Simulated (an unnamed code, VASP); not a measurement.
# Cross-check of PmP between VASP and the unnamed code

One calculation is typed for both programs; each brings its own data sets and cutoff. How far apart do they land? The cell is invented: As first built, before any earlier steps moved the atoms (in the runner's words): it takes the PmN structure with some of its atoms replaced by other elements, volume scaled by an estimate. It may not be a known or stable phase. The cell is taken from a series of VASP runs on this material, whose earlier steps may have relaxed, scaled or displaced it; both programs get it as it stands.

Calculated with the unnamed code; plane waves, with VASP 6.6.1 beside it; relaxation of cell and atoms at r2SCAN with D4, DFT+U.

In doubt: a part-filled 4f shell, where there is one, can sit in one of many states, so energies may not be the lowest and differences between runs may mislead; derivatives with an open 4f shell can jump between states, which bears on forces and vibrations.

## Step 1: Starting point

Symmetry: Fm-3m, No. 225, cubic system. Conventional cell: a = 5.847 Å, b = 5.847 Å, c = 5.847 Å, α = 90.00°, β = 90.00°, γ = 90.00°. Nearest to Pm lie 6 P at 2.92 Å. Nearest to P lie 6 Pm at 2.92 Å. As first built, before any earlier steps moved the atoms (in the runner's words): sites of the PmN structure (space group 225) filled with other elements, volume scaled by an estimate. Farther neighbours are not listed.

Structure file:

```cif
data_structure
_symmetry_space_group_name_H-M 'P 1'
_symmetry_Int_Tables_number 1
_cell_length_a 4.1346
_cell_length_b 4.1346
_cell_length_c 4.1346
_cell_angle_alpha 60.000
_cell_angle_beta 60.000
_cell_angle_gamma 60.000
_cell_volume 49.98
loop_
_atom_site_label
_atom_site_type_symbol
_atom_site_fract_x
_atom_site_fract_y
_atom_site_fract_z
_atom_site_occupancy
Pm1 Pm 0.00000 0.00000 0.00000 1
P2 P 0.50000 0.50000 0.50000 1
```

## Step 2: VASP: relaxation of cell and atoms, r2SCAN with D4, DFT+U

The relaxed volume is the usual yardstick between codes: its relative difference is about their pressure difference at one cell divided by the bulk modulus.

Lines of VASP's logs that name or quote its potential files are left out.

INCAR reads:

```
SYSTEM = PmP
PREC = Accurate
ENCUT = 450
EDIFF = 1E-06
NELM = 150
ISMEAR = -1
SIGMA = 0.05
LREAL = .FALSE.
ALGO = Normal
METAGGA = R2SCAN
IVDW = 13
VDW_S6 = 1
VDW_S8 = 0.6018749
VDW_A1 = 0.51559235
VDW_A2 = 5.77342911
LASPH = .TRUE.
NBANDS = 17
ISPIN = 2
MAGMOM = 4 0
LDAU = .TRUE.
LDAUTYPE = 2
LDAUL = 3 -1
LDAUU = 4 0
LDAUJ = 0 0
LDAUPRINT = 1
LMAXMIX = 6
AMIX = 0.2
BMIX = 1E-04
AMIX_MAG = 0.8
BMIX_MAG = 1E-04
LORBIT = 11
LWAVE = .FALSE.
LCHARG = .FALSE.
IBRION = 2
NSW = 60
ISIF = 3
EDIFFG = -0.01
```

POSCAR reads:

```
PmP
1.0
    0.0000000000      2.9236352701      2.9236352701
    2.9236352701      0.0000000000      2.9236352701
    2.9236352701      2.9236352701      0.0000000000
Pm P
1 1
Direct
    0.0000000000      0.0000000000      0.0000000000
    0.5000000000      0.5000000000      0.5000000000
```

KPOINTS reads:

```
Automatic mesh
0
Gamma
7 7 7
0 0 0
```

The projector-augmented-wave data sets are Pm and P (PBE family, release 64).

Run with:

```sh
$ mpirun -np 1 vasp_std
```

Numbers of over 12 decimals in the logs are rounded to 6 here.

The log of the run:

```text
[banner, memory and clock lines left out]
running    1 mpi-ranks, on    1 nodes
 distrk:  each k-point on    1 cores,    1 groups
 distr:  one band on    1 cores,    1 groups

 POSCAR found type information on POSCAR PmP
 POSCAR found :  2 types and       2 ions
|                                                                             |
|               ----> ADVICE to this user running VASP <----                  |
|                                                                             |
|     You enforced a specific xc type in the INCAR file but a different       |
|     [... a line on the potential file left out ...]
|     I HOPE YOU KNOW WHAT YOU ARE DOING!                                     |
|                                                                             |

 LDA part: xc-table for (None), standard interpolation
 POSCAR, INCAR and KPOINTS ok, starting setup
 FFT: planning ... GRIDC
 FFT: planning ... GRID_SOFT
 FFT: planning ... GRID
 WAVECAR not read
 entering main loop
       N       E                     dE             d eps       ncg     rms          rms(c)
DAV:   1     0.124742899671E+03    0.12474E+03   -0.78846E+03  1368   0.152E+03
DAV:   2    -0.272054622072E+02   -0.15195E+03   -0.14111E+03  1602   0.255E+02
DAV:   3    -0.469832949808E+02   -0.19778E+02   -0.19129E+02  2082   0.119E+02
DAV:   4    -0.479229648868E+02   -0.93967E+00   -0.86854E+00  2222   0.223E+01
DAV:   5    -0.479884693318E+02   -0.65504E-01   -0.64295E-01  2232   0.504E+00    0.367E+01
DAV:   6    -0.548508649996E+02   -0.68624E+01   -0.17542E+02  2121   0.105E+02    0.556E+01
DAV:   7    -0.415664743539E+02    0.13284E+02   -0.93532E+01  1932   0.629E+01    0.338E+01
DAV:   8    -0.403566409177E+02    0.12098E+01   -0.29057E+01  2289   0.181E+01    0.359E+01
DAV:   9    -0.416074072407E+02   -0.12508E+01   -0.40965E-01  2349   0.669E+00    0.377E+01
DAV:  10    -0.421069561816E+02   -0.49955E+00   -0.27566E+02  2190   0.535E+01    0.127E+01
DAV:  11    -0.435607296347E+02   -0.14538E+01   -0.14421E+00  2002   0.107E+01    0.811E+00
DAV:  12    -0.422342338351E+02    0.13265E+01   -0.43374E-01  2081   0.705E+00    0.562E+00
DAV:  13    -0.429078073068E+02   -0.67357E+00   -0.14387E+00  2351   0.808E+00    0.423E+00
DAV:  14    -0.433899686494E+02   -0.48216E+00   -0.56022E-02  2050   0.242E+00    0.281E+00
[...]
DAV:  21    -0.450905469454E+02    0.13223E-02   -0.46026E-03  2166   0.603E-01    0.289E-01
DAV:  22    -0.450897300976E+02    0.81685E-03   -0.85315E-04  2188   0.393E-01    0.196E-01
DAV:  23    -0.450904167729E+02   -0.68668E-03   -0.11529E-03  2382   0.230E-01    0.894E-02
DAV:  24    -0.450905289466E+02   -0.11217E-03   -0.39684E-05  2090   0.486E-02    0.955E-02
DAV:  25    -0.450905850619E+02   -0.56115E-04   -0.12588E-05  1949   0.318E-02    0.386E-02
DAV:  26    -0.450906629779E+02   -0.77916E-04   -0.13320E-05  1805   0.538E-02    0.158E-02
DAV:  27    -0.450906709235E+02   -0.79456E-05   -0.52033E-06  1837   0.312E-02    0.136E-02
DAV:  28    -0.450906712602E+02   -0.33662E-06   -0.12246E-06  1204   0.111E-02
   1 F= -.45315179E+02 E0= -.45277754E+02  d E =-.453152E+02  mag=     4.0170
[...]
2 F= -.45315120E+02 E0= -.45277649E+02  d E =0.594379E-04  mag=     4.0171
[...]
3 F= -.45315176E+02 E0= -.45277740E+02  d E =0.326657E-05  mag=     4.0171
[...]
4 F= -.45315170E+02 E0= -.45277724E+02  d E =0.945624E-05  mag=     4.0171
 curvature:  -0.20 expect dE=-0.929E-05 dE for cont linesearch -0.929E-05
 ZBRENT: interpolating
 opt :   0.3209  next Energy=   -45.315179 (dE= 0.394E-06)
 bond charge predicted
       N       E                     dE             d eps       ncg     rms          rms(c)
DAV:   1    -0.450909015005E+02    0.43625E-05   -0.72335E-04  1777   0.283E-01    0.878E-02
DAV:   2    -0.450908273911E+02    0.74109E-04   -0.43047E-04  1970   0.242E-01    0.463E-02
DAV:   3    -0.450908402002E+02   -0.12809E-04   -0.14019E-05  2010   0.308E-02    0.303E-02
DAV:   4    -0.450908400059E+02    0.19429E-06   -0.91250E-06  2039   0.313E-02
   5 F= -.45315175E+02 E0= -.45277736E+02  d E =0.373047E-05  mag=     4.0171
 curvature:  -0.06 expect dE=-0.550E-06 dE for cont linesearch -0.550E-06
 trial: gam=-0.21759 g(F)=  0.123E-60 g(S)=  0.891E-05 ort = 0.278E-04 (trialstep = 0.864E+00)
 search vector abs. value=  0.912E-06
 reached required accuracy - stopping structural energy minimisation
```

Parts of OUTCAR (step 2):

```text
ion  position               nearest neighbor table
   1  0.000  0.000  0.000-   2 2.92   2 2.92   2 2.92   2 2.92   2 2.92   2 2.92
   2  0.500  0.500  0.500-   1 2.92   1 2.92   1 2.92   1 2.92   1 2.92   1 2.92

  LATTYP: Found a face centered cubic cell.
 ALAT       =     5.8472705402

 Subroutine GETGRP returns: Found 48 space group operations
 (whereof 48 operations were pure point group operations)

The static configuration has the point symmetry O_h .

 Found     20 irreducible k-points:

   k-points           NKPTS =     20   k-points in BZ     NKDIM =     20   number of bands    NBANDS=     17

   dimension x,y,z NGX =    30 NGY =   30 NGZ =   30
   dimension x,y,z NGXF=    60 NGYF=   60 NGZF=   60

   ENCUT  =  450.0 eV  33.07 Ry    5.75 a.u.   7.15  7.15  7.15*2*pi/ulx,y,z

   NELECT =      20.0000    total number of electrons

 k-points in reciprocal lattice and weights: Automatic mesh
   0.00000000  0.00000000  0.00000000       0.003
   0.14285714  0.00000000  0.00000000       0.023
   0.28571429  0.00000000  0.00000000       0.023
   0.42857143  0.00000000  0.00000000       0.023
   0.14285714  0.14285714  0.00000000       0.017
   0.28571429  0.14285714  0.00000000       0.070
   0.42857143  0.14285714  0.00000000       0.070
  -0.42857143  0.14285714  0.00000000       0.070
  -0.28571429  0.14285714  0.00000000       0.070
[...]
-0.42857143  0.42857143  0.14285714       0.070
  -0.28571429  0.42857143  0.14285714       0.070

atom =   1  type =  1  l = 3

 onsite density matrix

spin component  1

  0.6075 -0.0000 -0.2885  0.0000  0.0000  0.0000 -0.0000
 -0.0000  0.0007  0.0000  0.0000  0.0000 -0.0000  0.0000
 -0.2885  0.0000  0.7564  0.0000 -0.0000  0.0000 -0.0000
  0.0000  0.0000  0.0000  0.3840  0.0000 -0.0000 -0.0000
  0.0000  0.0000 -0.0000  0.0000  0.7564  0.0000  0.2885
  0.0000 -0.0000  0.0000 -0.0000  0.0000  0.9799  0.0000
 -0.0000  0.0000 -0.0000 -0.0000  0.2885  0.0000  0.6075

spin component  2

  0.0053  0.0000  0.0025  0.0000  0.0000  0.0000 -0.0000
  0.0000  0.0003  0.0000  0.0000 -0.0000 -0.0000 -0.0000
  0.0025  0.0000  0.0040  0.0000 -0.0000 -0.0000  0.0000
  0.0000  0.0000  0.0000  0.0072 -0.0000 -0.0000 -0.0000
  0.0000 -0.0000 -0.0000 -0.0000  0.0040 -0.0000 -0.0025
  0.0000 -0.0000 -0.0000 -0.0000 -0.0000  0.0021 -0.0000
 -0.0000 -0.0000  0.0000 -0.0000 -0.0025 -0.0000  0.0053

 occupancies and eigenvectors

  o =  0.0003  v =  0.0000  0.0000  0.0000  0.0000  0.0000  0.0000  0.0000  0.0000 -1.0000 -0.0000 -0.0000  0.0000  0.0000 -0.0000      0.0000  0.0000  0.0000  0.0000  0.0000  0.0000  0.0000  0.0000  0.0000  0.0000  0.0000  0.0000  0.0000  0.0000
  o =  0.0007  v =  0.0000 -1.0000  0.0000  0.0000  0.0000 -0.0000 -0.0000  0.0000  0.0000  0.0000  0.0000  0.0000  0.0000  0.0000      0.0000  0.0000  0.0000  0.0000  0.0000  0.0000  0.0000  0.0000  0.0000  0.0000  0.0000  0.0000  0.0000  0.0000
  o =  0.0021  v =  0.0000  0.0000  0.0000  0.0000  0.0000  0.0000  0.0000  0.0002 -0.0000 -0.0003 -0.0000  0.0001 -1.0000  0.0001      0.0000  0.0000  0.0000  0.0000  0.0000  0.0000  0.0000  0.0000  0.0000  0.0000  0.0000  0.0000  0.0000  0.0000
  o =  0.0021  v =  0.0000  0.0000  0.0000  0.0000  0.0000  0.0000  0.0000  0.6124 -0.0000 -0.7906 -0.0000  0.0011  0.0003  0.0009      0.0000  0.0000  0.0000  0.0000  0.0000  0.0000  0.0000  0.0000  0.0000  0.0000  0.0000  0.0000  0.0000  0.0000
  o =  0.0021  v =  0.0000  0.0000  0.0000  0.0000  0.0000  0.0000  0.0000  0.0009  0.0000 -0.0011 -0.0000 -0.7906 -0.0002 -0.6124      0.0000  0.0000  0.0000  0.0000  0.0000  0.0000  0.0000  0.0000  0.0000  0.0000  0.0000  0.0000  0.0000  0.0000
  o =  0.0072  v =  0.0000  0.0000  0.0000  0.0000  0.0000  0.0000  0.0000 -0.0000  0.0000 -0.0000 -0.0001  0.6124 -0.0000 -0.7906      0.0000  0.0000  0.0000  0.0000  0.0000  0.0000  0.0000  0.0000  0.0000  0.0000  0.0000  0.0000  0.0000  0.0000
  o =  0.0072  v =  0.0000  0.0000  0.0000  0.0000  0.0000  0.0000  0.0000 -0.0024  0.0000 -0.0019  1.0000  0.0000 -0.0000 -0.0000      0.0000  0.0000  0.0000  0.0000  0.0000  0.0000  0.0000  0.0000  0.0000  0.0000  0.0000  0.0000  0.0000  0.0000
  o =  0.0072  v =  0.0000  0.0000  0.0000  0.0000  0.0000  0.0000  0.0000  0.7906  0.0000  0.6124  0.0030  0.0000  0.0000 -0.0000      0.0000  0.0000  0.0000  0.0000  0.0000  0.0000  0.0000  0.0000  0.0000  0.0000  0.0000  0.0000  0.0000  0.0000
  o =  0.3840  v =  0.0010 -0.0000  0.0007 -0.7198 -0.4251  0.0000  0.5488  0.0000  0.0000  0.0000  0.0000  0.0000  0.0000  0.0000      0.0000  0.0000  0.0000  0.0000  0.0000  0.0000  0.0000  0.0000  0.0000  0.0000  0.0000  0.0000  0.0000  0.0000
  o =  0.3840  v =  0.7906  0.0000  0.6124  0.0009  0.0005 -0.0000 -0.0007  0.0000  0.0000  0.0000  0.0000  0.0000  0.0000  0.0000      0.0000  0.0000  0.0000  0.0000  0.0000  0.0000  0.0000  0.0000  0.0000  0.0000  0.0000  0.0000  0.0000  0.0000
  o =  0.3840  v =  0.0000 -0.0000 -0.0000 -0.6942  0.4408 -0.0000 -0.5691  0.0000  0.0000  0.0000  0.0000  0.0000  0.0000  0.0000      0.0000  0.0000  0.0000  0.0000  0.0000  0.0000  0.0000  0.0000  0.0000  0.0000  0.0000  0.0000  0.0000  0.0000
  o =  0.9799  v =  0.0000 -0.0000 -0.0000  0.0000  0.3985  0.8636  0.3087  0.0000  0.0000  0.0000  0.0000  0.0000  0.0000  0.0000      0.0000  0.0000  0.0000  0.0000  0.0000  0.0000  0.0000  0.0000  0.0000  0.0000  0.0000  0.0000  0.0000  0.0000
  o =  0.9799  v =  0.0003  0.0000 -0.0004 -0.0000 -0.6828  0.5041 -0.5289  0.0000  0.0000  0.0000  0.0000  0.0000  0.0000  0.0000      0.0000  0.0000  0.0000  0.0000  0.0000  0.0000  0.0000  0.0000  0.0000  0.0000  0.0000  0.0000  0.0000  0.0000
  o =  0.9799  v =  0.6124 -0.0000 -0.7906  0.0000  0.0003 -0.0002  0.0003  0.0000  0.0000  0.0000  0.0000  0.0000  0.0000  0.0000      0.0000  0.0000  0.0000  0.0000  0.0000  0.0000  0.0000  0.0000  0.0000  0.0000  0.0000  0.0000  0.0000  0.0000

 average (electrostatic) potential at core
       1 -84.1270       2 -84.1857

 E-fermi :   5.6611

 spin component 1
 k-point     1 :       0.0000    0.0000    0.0000
  band No.  band energies     occupation
    ...
      7       1.6072      1.00000
      8       1.6072      1.00000
      9       4.8555      1.00000
     10       4.8555      1.00000
     11       4.8566      1.00000
     12       7.2380      0.00000
     13       7.2380      0.00000
     14       7.2391      0.00000
     15       7.5400      0.00000
     16       7.5400      0.00000
    ...

 k-point     2 :       0.1429    0.0000    0.0000
  band No.  band energies     occupation
    ...
      7       1.5928      1.00000
      8       1.6068      1.00000
      9       4.3907      1.00000
     10       4.6720      1.00000
     11       4.6725      1.00000
     12       6.1989      0.00002
     13       6.3326      0.00000
     14       6.3336      0.00000
     15       7.8543      0.00000
     16       7.9645      0.00000
    ...

 k-point     3 :       0.2857    0.0000    0.0000
  band No.  band energies     occupation
    ...
      7       1.5627      1.00000
      8       1.6080      1.00000
      9       3.1172      1.00000
     10       4.1751      1.00000
     11       4.1753      1.00000
     12       5.7423      0.16475
     13       5.8180      0.04162
     14       5.8193      0.04055
     15       7.9764      0.00000
     16       8.9400      0.00000
    ...

 k-point     4 :       0.4286    0.0000    0.0000
  band No.  band energies     occupation
    ...
      8       1.6091      1.00000
      9       2.0880      1.00000
     10       3.7853      1.00000
     11       3.7855      1.00000
     12       5.6430      0.58974
     13       5.6791      0.41085
     14       5.6806      0.40387
     15       8.1101      0.00000
     16      10.0081      0.00000
     17      10.1539      0.00000

 k-point     5 :       0.1429    0.1429    0.0000
  band No.  band energies     occupation
    ...
      7       1.5935      1.00000
      8       1.5935      1.00000
      9       3.9933      1.00000
     10       4.8080      1.00000
     11       4.8080      1.00000
     12       5.9912      0.00136
     13       6.5737      0.00000
     14       6.5737      0.00000
     15       6.9604      0.00000
     16       8.1340      0.00000
    ...

 k-point     6 :       0.2857    0.1429    0.0000
  band No.  band energies     occupation
    ...
      7       1.5689      1.00000
      8       1.5915      1.00000
      9       3.2404      1.00000
     10       4.4530      1.00000
     11       4.6056      1.00000
     12       5.7707      0.10056
     13       5.8786      0.01274
     14       6.0623      0.00033
     15       7.3437      0.00000
     16       8.2091      0.00000
    ...

  DFT-D4 for vdW energy calculation

  Edisp (eV):   -0.22434

  Total       0.01110     0.01110     0.01110     0.00000    -0.00000     0.00000
  in kB       0.35541     0.35541     0.35541     0.00000    -0.00000     0.00000
  external pressure =        0.36 kB  Pullay stress =        0.00 kB

  energy-cutoff  :      450.00
  volume of cell :       50.02
      direct lattice vectors                 reciprocal lattice vectors
    -0.000000000  2.924419920  2.924419920    -0.170974078  0.170974078  0.170974078
     2.924419920 -0.000000000  2.924419920     0.170974078 -0.170974078  0.170974078
     2.924419920  2.924419920 -0.000000000     0.170974078  0.170974078 -0.170974078

 POSITION                                       TOTAL-FORCE (eV/Angst)
 -----------------------------------------------------------------------------------
     -0.00000      0.00000      0.00000        -0.000000      0.000000     -0.000000
      2.92442      2.92442      2.92442         0.000000     -0.000000      0.000000
 -----------------------------------------------------------------------------------
    total drift:                               -0.000000      0.000000      0.000000

  FREE ENERGIE OF THE ION-ELECTRON SYSTEM (eV)
  ---------------------------------------------------
  free  energy   TOTEN  =       -45.3151752332 eV

  energy  without entropy=      -45.2402976370  energy(sigma->0) =      -45.27773644

 reached required accuracy - stopping structural energy minimisation

 total charge
# of ion       s       p       d       f       tot
--------------------------------------------------
    1        2.015   5.601   0.499   4.117  12.233
    2        1.026   1.555   0.000   0.000   2.581
--------------------------------------------------
tot          3.041   7.157   0.499   4.117  14.815

 magnetization (x)
# of ion       s       p       d       f       tot
--------------------------------------------------
    1       -0.028  -0.002   0.041   4.062   4.073
    2       -0.014  -0.114   0.000   0.000  -0.128
--------------------------------------------------
tot         -0.042  -0.116   0.041   4.062   3.945

[... 6 further parts left out ...]
```

DFT+U on an f shell has many metastable occupations, and no search among them was made.

(Continued in part 2 of 2.)

[Lines on the potential files, build, host, timing and source positions are cut from VASP's logs without a mark.]

[Logs are printed without paths, hosts, clocks, repeated set-up lines and the standing remarks that a program may print on its own settings, such as how far it seeks lower states.]

[Hosts, paths, dates, database ids (printed as entryN), source tags and the programs' standing remarks are cut or masked in the printed files.]
